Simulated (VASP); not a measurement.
# MnCuO2 (Crednerite): energy above the fitted minimum against volume, fitted and tested on a withheld row

The database entry behind the starting cell differs from later determinations by our own check (a about 1 % short, old inner coordinates), so it need not match the best structure at ambient conditions.

System: MnCuO2 (Crednerite), 1 Mn, 1 Cu and 2 O in the cell, space group C2/m. From the study “MnCuO2 (Crednerite): structure and properties in VASP”.

Method: Birch-Murnaghan fit, PBEsol, DFT+U (Cu d 5 eV, Mn d 4 eV); plane waves and PAW (VASP 6.6.1). Semilocal functionals usually underestimate gaps. Only the typed magnetic starts were tried, so the magnetic ground state may differ and with it the other results. No search among competing phases was made, and a listed structure need not be the one stable at ambient conditions. All values are for a static lattice at zero temperature.

Computed values, one withheld:

| volume (Å³/atom) | energy above the fitted minimum (eV/atom) |
| --- | --- |
| 10.827 | ? |
| 11.057 | 0.01023 |
| 11.288 | 0.00262 |
| 11.518 | 0.00001 |
| 11.748 | 0.00185 |
| 11.979 | 0.00765 |
| 12.209 | 0.01699 |

Choose a law, fit it, and give the withheld energy above the fitted minimum (volume = 10.827 Å³/atom).

**Law.** Energy against volume follows the Birch–Murnaghan form, which is a polynomial in the Eulerian strain: third order, a cubic in t = (V/11.518)^(−2/3) − 1. In symbols, E = c0 + c1 t + c2 t² + c3 t³, with energy above the fitted minimum in eV/atom.

**Fit.** Least squares on 6 rows gives c0 = 1.5040e-5, c1 = 0.0229629, c2 = 12.4566 and c3 = 4.18233.

| volume (Å³/atom) | t | computed | fit | computed − fit |
| --- | --- | --- | --- | --- |
| 11.057 | 0.027606 | 0.01023 | 0.010230 | 0.000000 |
| 11.288 | 0.013538 | 0.00262 | 0.002619 | 0.000001 |
| 11.518 | 0 | 0.00001 | 0.000015 | -0.000005 |
| 11.748 | -0.013095 | 0.00185 | 0.001841 | 0.000009 |
| 11.979 | -0.025823 | 0.00765 | 0.007657 | -0.000007 |
| 12.209 | -0.038097 | 0.01699 | 0.016988 | 0.000002 |

The slope vanishes at t = -9.22e-4, so the minimum lies at V = 11.518 × (1 + t)^(−3/2) = 11.53 Å³/atom. There B = V d²E/dV² = (4/9)(1 + t)² (d²E/dt²) / V = 153 GPa.

**Prediction.** At volume = 10.827 Å³/atom, t = 0.042108, so the law predicts 0.023381 eV/atom. The computed value is 0.02342 eV/atom, 0.000039 above the prediction. The row lies beyond the fitted rows, so this is an extrapolation. The miss is 7.7 times the rms residual of the fit, 0.000005.

[Hosts, paths, dates, database ids (printed as entryN), source tags and the programs' standing remarks are cut or masked in the printed files.]

[A measured line is paired with the nearest computed mode of its activity, which favours agreement.]

[In band tables of VASP the shares of atoms and orbitals are scaled to a sum of 1 inside the atoms' spheres.]
